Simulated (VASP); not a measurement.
Method: PBE GGA, VASP's PBE PAW potentials (set 64) (plane waves; VASP). For the first row: Numerical set-up: 520 eV cut-off, 11×11×11 Γ-centred mesh, first-order Methfessel-Paxton smearing of 0.10 eV, potentials Zn Au.

```
system            energy (eV/atom)
----------------  ----------------
AuZn (CsCl type)           -2.3748
Zn (hcp)                   -1.1132
Au (fcc)                   -3.2193
```

The references are the elements' solids at the same level; no temperature or zero-point terms are added.  Spin-orbit coupling is left out of all three rows.

Question: What is the formation energy per atom of AuZn?

Answer: The references average (1×(-1.1132) + 1×(-3.2193))/2 = -2.1662 eV, so the formation energy is -2.3748 − (-2.1662) = -0.209 eV/atom. Measured: -0.235 eV/atom (as given by Niraj K. Nepal et al., Physical Review B (2020), arXiv:2007.11150).
